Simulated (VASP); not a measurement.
# Al15CuN16 (a cell with a defect) in VASP: single point with PBE

Aim: the single point of Al15CuN16 (a cell with a defect) with PBE.

Program: VASP 6.6.1. These are calculated values, not measurements. Logs are shortened: lines on timing, memory, paths and dates and some standing lists are left out, and cuts for length are marked.

### Step 1. The cell of the first run

The cell holds a defect, 32 atoms: a = 6.226 Å, b = 6.226 Å, c = 9.962 Å, α = 90.00°, β = 90.00°, γ = 120.00°.

### Step 2. Single point, PBE, collinear spin

File INCAR:

```
PREC     = Accurate       # precision mode
ENCUT    = 520            # plane-wave cutoff, eV
EDIFF    = 1E-6           # SCF threshold, eV
ISMEAR   = -1             # smearing method
SIGMA    = 0.01           # smearing width, eV
LREAL    = Auto         
LASPH    = True           # aspherical terms in the spheres
NELM     = 200            # most SCF steps
ALGO     = Normal         # electronic algorithm
ISIF     = 2              # what is computed and relaxed
LWAVE    = False          # write WAVECAR
LCHARG   = True           # write CHGCAR
ISPIN    = 2              # spin polarisation
MAGMOM   = 1 0 0 0 0 0 0 0 0 0 0 0 0 0 0 0 0 0 0 0 0 0 0 0 0 0 0 0 0 0 0 0 # initial moments
LORBIT   = 11             # projections on sites
LMAXMIX  = 4              # l up to which the mixer works
GGA      = PE             # functional
LVHAR    = True         
NELECT   = 137.0        
NBANDS   = 94             # bands
GGA_COMPAT= False        
KPAR     = 4
```

File KPOINTS:

```
regular mesh
0
Gamma
  4 4 2
```

File POSCAR:

```
Al15CuN16
1.0
    6.2260000000      0.0000000000      0.0000000000
   -3.1130000000      5.3918741640      0.0000000000
    0.0000000000      0.0000000000      9.9620000000
Cu Al N
1 15 16
Direct
    0.1672127159      0.3338423289      0.0066776904
    0.1671974365      0.3336739985      0.4952089941
    0.1688253070      0.8345443786     -0.0012422357
    0.1670738042      0.8336488562      0.4999300146
    0.6664457676      0.3322133435     -0.0012335996
    0.6673363716      0.3339342618      0.4999290852
    0.6664115767      0.8345363956     -0.0012363427
    0.6673183496      0.8336486775      0.4999285221
    0.3336892170      0.1672379847      0.2501306088
    0.3334171972      0.1675692932      0.7497388260
    0.3336371047      0.6665784754      0.2501408918
    0.3333957471      0.6660925517      0.7497001630
    0.8342025694      0.1672198799      0.2501379487
    0.8348277829      0.1675577236      0.7497532447
    0.8338965667      0.6670747213      0.2480908160
    0.8339035375      0.6671153589      0.7504509431
    0.1671364286      0.3336068039      0.2105976152
    0.1671840795      0.3336948433      0.6864887577
    0.1675916066      0.8338756204      0.1908604362
    0.1652702221      0.8327815636      0.6889373390
    0.6670239118      0.3333651779      0.1908792291
    0.6681997316      0.3357301462      0.6889450992
    0.6669747668      0.8338720328      0.1908658425
    0.6681934959      0.8327688852      0.6889370288
    0.3358147757      0.1651720783      0.4418974231
    0.3409614975      0.1600863239      0.9362080486
    0.3357745041      0.6708091566      0.4419067950
    0.3409326408      0.6811510076      0.9361418851
    0.8300930740      0.1651722755      0.4419054752
    0.8197716519      0.1600558208      0.9362043511
    0.8339233944      0.6670948875      0.4391173964
    0.8339156940      0.6671244889      0.9409563378
```

Potentials or basis: VASP PAW PBE potentials, release 64 (Cu, Al, N).

The run is started by

```sh
$ cat potpaw_PBE.64/Cu/POTCAR potpaw_PBE.64/Al/POTCAR potpaw_PBE.64/N/POTCAR > POTCAR
$ mpirun -np 4 vasp_std > vasp.out
```

OUTCAR:

```text
PREC = Accurate
   ENCUT = 520
   EDIFF = 1E-6
   ISMEAR = -1
   LREAL = Auto
   LASPH = True
   NELM = 200
   ISIF = 2
   ISPIN = 2
   LORBIT = 11
   GGA = PE
   NELECT = 137.0

 ion  position               nearest neighbor table
   1  0.167  0.334  0.007-  28 2.00  30 2.00  26 2.00  17 2.03  11 3.02  13 3.02   9 3.02
   2  0.167  0.334  0.495-  29 1.89  25 1.89  27 1.89  18 1.91  11 3.03   9 3.03  13 3.03  12 3.10
                            10 3.10  14 3.11   8 3.11   4 3.11   6 3.11   6 3.11   4 3.11   8 3.11
   3  0.169  0.835  0.999-  26 1.86  28 1.86  32 1.90  19 1.91  10 3.06  16 3.06  12 3.06  15 3.07
                             9 3.08  11 3.08   7 3.10   5 3.10   5 3.13   7 3.13
   4  0.167  0.834  0.500-  25 1.88  27 1.88  20 1.88  31 1.90   9 3.07  11 3.07  12 3.07  10 3.07
                            16 3.07  15 3.09   6 3.11   8 3.11   2 3.11   2 3.11   8 3.11   6 3.11
   5  0.666  0.332  0.999-  26 1.86  30 1.86  32 1.90  21 1.91  14 3.06  10 3.06  16 3.06  15 3.07
                             9 3.08  13 3.08   3 3.10   7 3.10   7 3.13   3 3.13
   6  0.667  0.334  0.500-  29 1.88  25 1.88  22 1.88  31 1.90  13 3.07   9 3.07  14 3.07  10 3.07
                            16 3.08  15 3.09   8 3.11   4 3.11   2 3.11   2 3.11   4 3.11   8 3.11
   7  0.666  0.835  0.999-  28 1.86  30 1.86  32 1.90  23 1.91  14 3.06  16 3.06  12 3.06  15 3.07
                            13 3.08  11 3.08   3 3.10   5 3.10   5 3.13   3 3.13
   8  0.667  0.834  0.500-  29 1.88  27 1.88  24 1.88  31 1.90  13 3.07  11 3.07  12 3.07  14 3.07
                            16 3.07  15 3.09   6 3.11   4 3.11   2 3.11   2 3.11   4 3.11   6 3.11
   9  0.334  0.167  0.250-  17 1.84  21 1.89  19 1.89  25 1.91   1 3.02   2 3.03   4 3.07   6 3.07
                             3 3.08   5 3.08  11 3.11  13 3.11  15 3.11  15 3.11  13 3.12  11 3.12
  10  0.333  0.168  0.750-  26 1.86  18 1.90  22 1.90  20 1.90   3 3.06   5 3.06   4 3.07   6 3.07
[... 15 lines left out ...]
  19  0.168  0.834  0.191-  15 1.89  11 1.89   9 1.89   3 1.91
  20  0.165  0.833  0.689-   4 1.88  16 1.89  10 1.90  12 1.90
  21  0.667  0.333  0.191-  15 1.89  13 1.89   9 1.89   5 1.91
  22  0.668  0.336  0.689-   6 1.88  16 1.89  10 1.90  14 1.90
[... 8 lines left out ...]
  31  0.834  0.667  0.439-   4 1.90   8 1.90   6 1.90  15 1.90
  32  0.834  0.667  0.941-   3 1.90   5 1.90   7 1.90  16 1.90

  LATTYP: Found a hexagonal cell.
 ALAT       =     6.2260000000
 C/A-ratio  =     1.6000642467

  Lattice vectors:

 A1 = (   6.2260000000,   0.0000000000,   0.0000000000)
 A2 = (  -3.1130000000,   5.3918741640,   0.0000000000)
 A3 = (   0.0000000000,   0.0000000000,   9.9620000000)

Analysis of symmetry for initial positions (statically):
=====================================================================
 Subroutine PRICEL returns:
 Original cell was already a primitive cell.

 Routine SETGRP: Setting up the symmetry group for a
 hexagonal supercell.

 Subroutine GETGRP returns: Found  1 space group operations
 (whereof  1 operations were pure point group operations)
 out of a pool of 24 trial point group operations.

The static configuration has the point symmetry C_1 .

Analysis of symmetry for dynamics (positions and initial velocities):
=====================================================================
 Subroutine PRICEL returns:
 Original cell was already a primitive cell.

 Routine SETGRP: Setting up the symmetry group for a
 hexagonal supercell.

 Subroutine GETGRP returns: Found  1 space group operations
 (whereof  1 operations were pure point group operations)
 out of a pool of 24 trial point group operations.

The dynamic configuration has the point symmetry C_1 .

Analysis of structural, dynamic, and magnetic symmetry:
=====================================================================
 Subroutine PRICEL returns:
 Original cell was already a primitive cell.

 Routine SETGRP: Setting up the symmetry group for a
 hexagonal supercell.

 Subroutine GETGRP returns: Found  1 space group operations
 (whereof  1 operations were pure point group operations)
 out of a pool of 24 trial point group operations.

The overall configuration has the point symmetry C_1 .

 Subroutine INISYM returns: Found  1 space group operations
 (whereof  1 operations are pure point group operations),
 and found     1 'primitive' translations

----------------------------------------------------------------------------------------

                                     Primitive cell

  volume of cell :     334.4224

  direct lattice vectors                    reciprocal lattice vectors
     6.226000000  0.000000000  0.000000000     0.160616768  0.092732134  0.000000000
    -3.113000000  5.391874164  0.000000000     0.000000000  0.185464269  0.000000000
[... 133 lines left out ...]
   ICHARG =      2    charge: 1-file 2-atom 10-const
   ISPIN  =      2    spin polarized calculation?
   LNONCOLLINEAR =      F non collinear calculations
   LSORBIT =      F    spin-orbit coupling
   LASPH  =      T    aspherical Exc in radial PAW
   ENCUT  =  520.0 eV  38.22 Ry    6.18 a.u.  11.58 11.58 18.52*2*pi/ulx,y,z
   NELM   =    200;   NELMIN=  2; NELMDL= -5     # of ELM steps
   EDIFF  = 0.1E-05   stopping-criterion for ELM
   LREAL  =      T    real-space projection
   EDIFFG = 0.1E-04   stopping-criterion for IOM
   NSW    =      0    number of steps for IOM
   IBRION =     -1    ionic relax: 0-MD 1-quasi-New 2-CG
   NFREE  =      0    steps in history (QN), initial steepest desc. (CG)
   ISIF   =      2    stress and relaxation
   ISYM   =      2    0-nonsym 1-usesym 2-fastsym
   POTIM  = 0.5000    time-step for ionic-motion
   TEBEG  =    0.0;   TEEND  =   0.0 temperature during run
   PSTRESS=    0.0 pullay stress
   NELECT =     137.0000    total number of electrons
   NUPDOWN=      -1.0000    fix difference up-down
   EMIN   =  10.00;   EMAX   =-10.00  energy-range for DOS
   EFERMI =   0.00;   METHOD = LEGACY
   ISMEAR =    -1;   SIGMA  =   0.01  broadening in eV -4-tet -1-fermi 0-gaus
   EFERMI_NEDOS =   21; number of points for ismear=-14 and -15
   IALGO  =     38    algorithm
   IMIX   =      4    mixing-type and parameters
     AMIX     =   0.40;   BMIX     =  1.00
     AMIX_MAG =   1.60;   BMIX_MAG =  1.00
  volume/ion in A,a.u.               =      10.45        70.52
  Fermi-wavevector in a.u.,A,eV,Ry     =   1.215859  2.297640 20.113671  1.478313
  Thomas-Fermi vector in A             =   2.351232
   LORBIT       =     11    0 simple, 1 ext, 2 COOP (PROOUT), +10 PAW based schemes
   GGA     = PE    functional components
   LHFCALC =     F    Hartree Fock is set to
   AEXX    =    0.0000 exact exchange contribution
   IVDW    =     0    specifies the selected vdW correction
   LEPSILON=     F    determine dielectric tensor
   LRPA    =     F    only Hartree local field effects (RPA)
 spin polarized calculation
  energy-cutoff  :      520.00
  volume of cell :      334.42
 maximum number of plane-waves:      9043
 NGX is ok and might be reduce to    48
   NGX = 23   NGY = 23   NGZ = 37

 number of electron     136.9999979 magnetization       0.9999180

 Free energy of the ion-electron system (eV)
  ---------------------------------------------------
  ext. energy  EPLUGINS =         0.00000000
  ---------------------------------------------------
  free energy    TOTEN  =      -225.07988506 eV

  energy without entropy =     -225.07820282  energy(sigma->0) =     -225.07904394

 E-fermi :   7.4487     XC(G=0): -11.0005

 val. band max:        7.3474279201   @ k =  -0.2500   0.2500   0.0000
 cond. band min:       7.4628931921   @ k =  -0.2500   0.5000   0.0000
 fundamental gap:      0.1154652720
 Fermi energy:         7.4486658134

 spin component 1

 k-point     1 :       0.0000    0.0000    0.0000
  band No.  band energies     occupation
      1      -9.2162      1.00000
      2      -8.3387      1.00000
      3      -8.2253      1.00000
      4      -7.2886      1.00000
      5      -7.2885      1.00000
      6      -7.2455      1.00000
[... 1649 lines left out ...]
     79      13.0791      0.00000
     80      13.2329      0.00000
 Fermi energy:         7.4486658134

 spin component 2

 k-point     1 :       0.0000    0.0000    0.0000
  band No.  band energies     occupation
      1      -9.2026      1.00000
      2      -8.3307      1.00000
      3      -8.1756      1.00000
      4      -7.2784      1.00000
      5      -7.2783      1.00000
      6      -7.2394      1.00000
[... 1649 lines left out ...]
     79      13.0972      0.00000
     80      13.2733      0.00000
 [bands above 80 left out]

------------------------ aborting loop because EDIFF is reached ----------------------------------------

  FORCE on cell =-STRESS in cart. coord.  units (eV):
  Direction    XX          YY          ZZ          XY          YZ          ZX
  --------------------------------------------------------------------------------------
  -------------------------------------------------------------------------------------
  Total       19.5418647     19.5192141     24.0908901      0.0078919     -0.0087834      0.0037859
  in kB       93.6227044     93.5141885    115.4165337      0.0378093     -0.0420803      0.0181379
  external PRESSURE =     100.8511422 kB  Pullay stress =       0.0000000 kB

 VOLUME and BASIS-vectors are now :
 -----------------------------------------------------------------------------
  energy-cutoff  :      520.00
  volume of cell :      334.42
      direct lattice vectors                 reciprocal lattice vectors
     6.226000000  0.000000000  0.000000000     0.160616768  0.092732134  0.000000000
    -3.113000000  5.391874164  0.000000000     0.000000000  0.185464269  0.000000000
     0.000000000  0.000000000  9.962000000     0.000000000  0.000000000  0.100381450

 POSITION                                       TOTAL-FORCE (eV/Angst)
 -----------------------------------------------------------------------------------
      0.00182      1.80004      0.06652         0.003000     -0.002050      0.011673
      0.00224      1.79913      4.93327         0.001430      0.003254     -0.036294
     -1.54683      4.49976      9.94962        -0.009357     -0.004732      0.007248
     -1.55495      4.49493      4.98030         0.009050      0.004523      0.007162
      3.11511      1.79125      9.94971         0.000540      0.013016      0.011596
      3.11530      1.80053      4.98029        -0.002846     -0.015499      0.008440
[... 24 lines left out ...]
      3.11534      3.59689      4.37449        -0.000693     -0.000630     -0.000441
      3.11520      3.59705      9.37381        -0.000474     -0.000573      0.001168
 -----------------------------------------------------------------------------------
    total drift:                               -0.009828     -0.007260      0.017388

  FREE ENERGIE OF THE ION-ELECTRON SYSTEM (eV)
  ---------------------------------------------------
  free  energy   TOTEN  =      -225.0798850617 eV

  energy  without entropy=     -225.0782028221  energy(sigma->0) =     -225.07904394

 total charge

# of ion       s       p       d       tot
------------------------------------------
    1        0.416   0.475   9.135  10.026
    2        0.369   0.441   0.000   0.811
    3        0.375   0.451   0.000   0.826
    4        0.374   0.453   0.000   0.827
    5        0.375   0.451   0.000   0.826
    6        0.374   0.453   0.000   0.827
[... 24 lines left out ...]
   31        1.224   2.646   0.000   3.869
   32        1.223   2.646   0.000   3.869
--------------------------------------------------
tot         25.621  49.434   9.135  84.191

 magnetization (x)

# of ion       s       p       d       tot
------------------------------------------
    1       -0.002   0.039   0.416   0.453
    2       -0.000  -0.000   0.000  -0.000
    3       -0.000   0.000   0.000  -0.000
    4       -0.000   0.000   0.000   0.000
    5       -0.000   0.000   0.000  -0.000
    6       -0.000   0.000   0.000   0.000
[... 24 lines left out ...]
   31       -0.000   0.000   0.000  -0.000
   32       -0.000   0.000   0.000   0.000
--------------------------------------------------
tot          0.007   0.398   0.416   0.821
```

Run time: 27 min. Hardware: 4 MPI ranks of Intel Xeon 6975P-C (Granite Rapids), shared host; peak memory 1.1 GiB.

Results:

* Free energy: -225.0799 eV
* Largest force: 0.036 eV/Å
* Net moment: 1.00 μB per cell
* Site moments: Cu +0.45; Al -0.00, +0.00 (each value once); N +0.01, +0.00, -0.00, +0.12 (each value once) μB
* Valence electrons inside the program's atomic spheres: Cu 10.03; Al 0.81, 0.83, 0.82 (each value once); N 3.87, 3.86, 3.88, 3.83 (each value once)

Forces in eV/Å, atoms in the order of the input:
```
Cu   0.003 -0.002  0.012
Al   0.001  0.003 -0.036
Al  -0.009 -0.005  0.007
Al   0.009  0.005  0.007
Al   0.001  0.013  0.012
Al  -0.003 -0.015  0.008
Al   0.013 -0.005  0.008
Al  -0.015  0.004  0.008
Al  -0.006 -0.002 -0.003
Al  -0.009  0.005 -0.005
Al  -0.003 -0.005 -0.005
Al  -0.002 -0.009 -0.003
Al   0.006  0.001 -0.003
Al   0.011  0.006 -0.007
Al   0.001  0.003 -0.006
Al   0.000 -0.002 -0.006
N    0.000  0.004  0.025
N    0.000  0.002  0.013
N    0.002  0.002 -0.003
N   -0.002 -0.002  0.003
N    0.000 -0.001 -0.006
N    0.002  0.005  0.002
N   -0.001  0.001 -0.004
N    0.005 -0.001  0.003
N   -0.001  0.000 -0.004
N    0.025 -0.017 -0.004
N    0.000  0.001 -0.004
N   -0.001  0.033 -0.001
N    0.000 -0.001 -0.005
N   -0.025 -0.016 -0.003
N   -0.001 -0.001  0.000
N    0.000 -0.001  0.001
```

Caveat: the cell carries a net charge on a neutralising background, which shifts energy and pressure; the cell is charged against a uniform background, so pressure and absolute levels hang on convention.
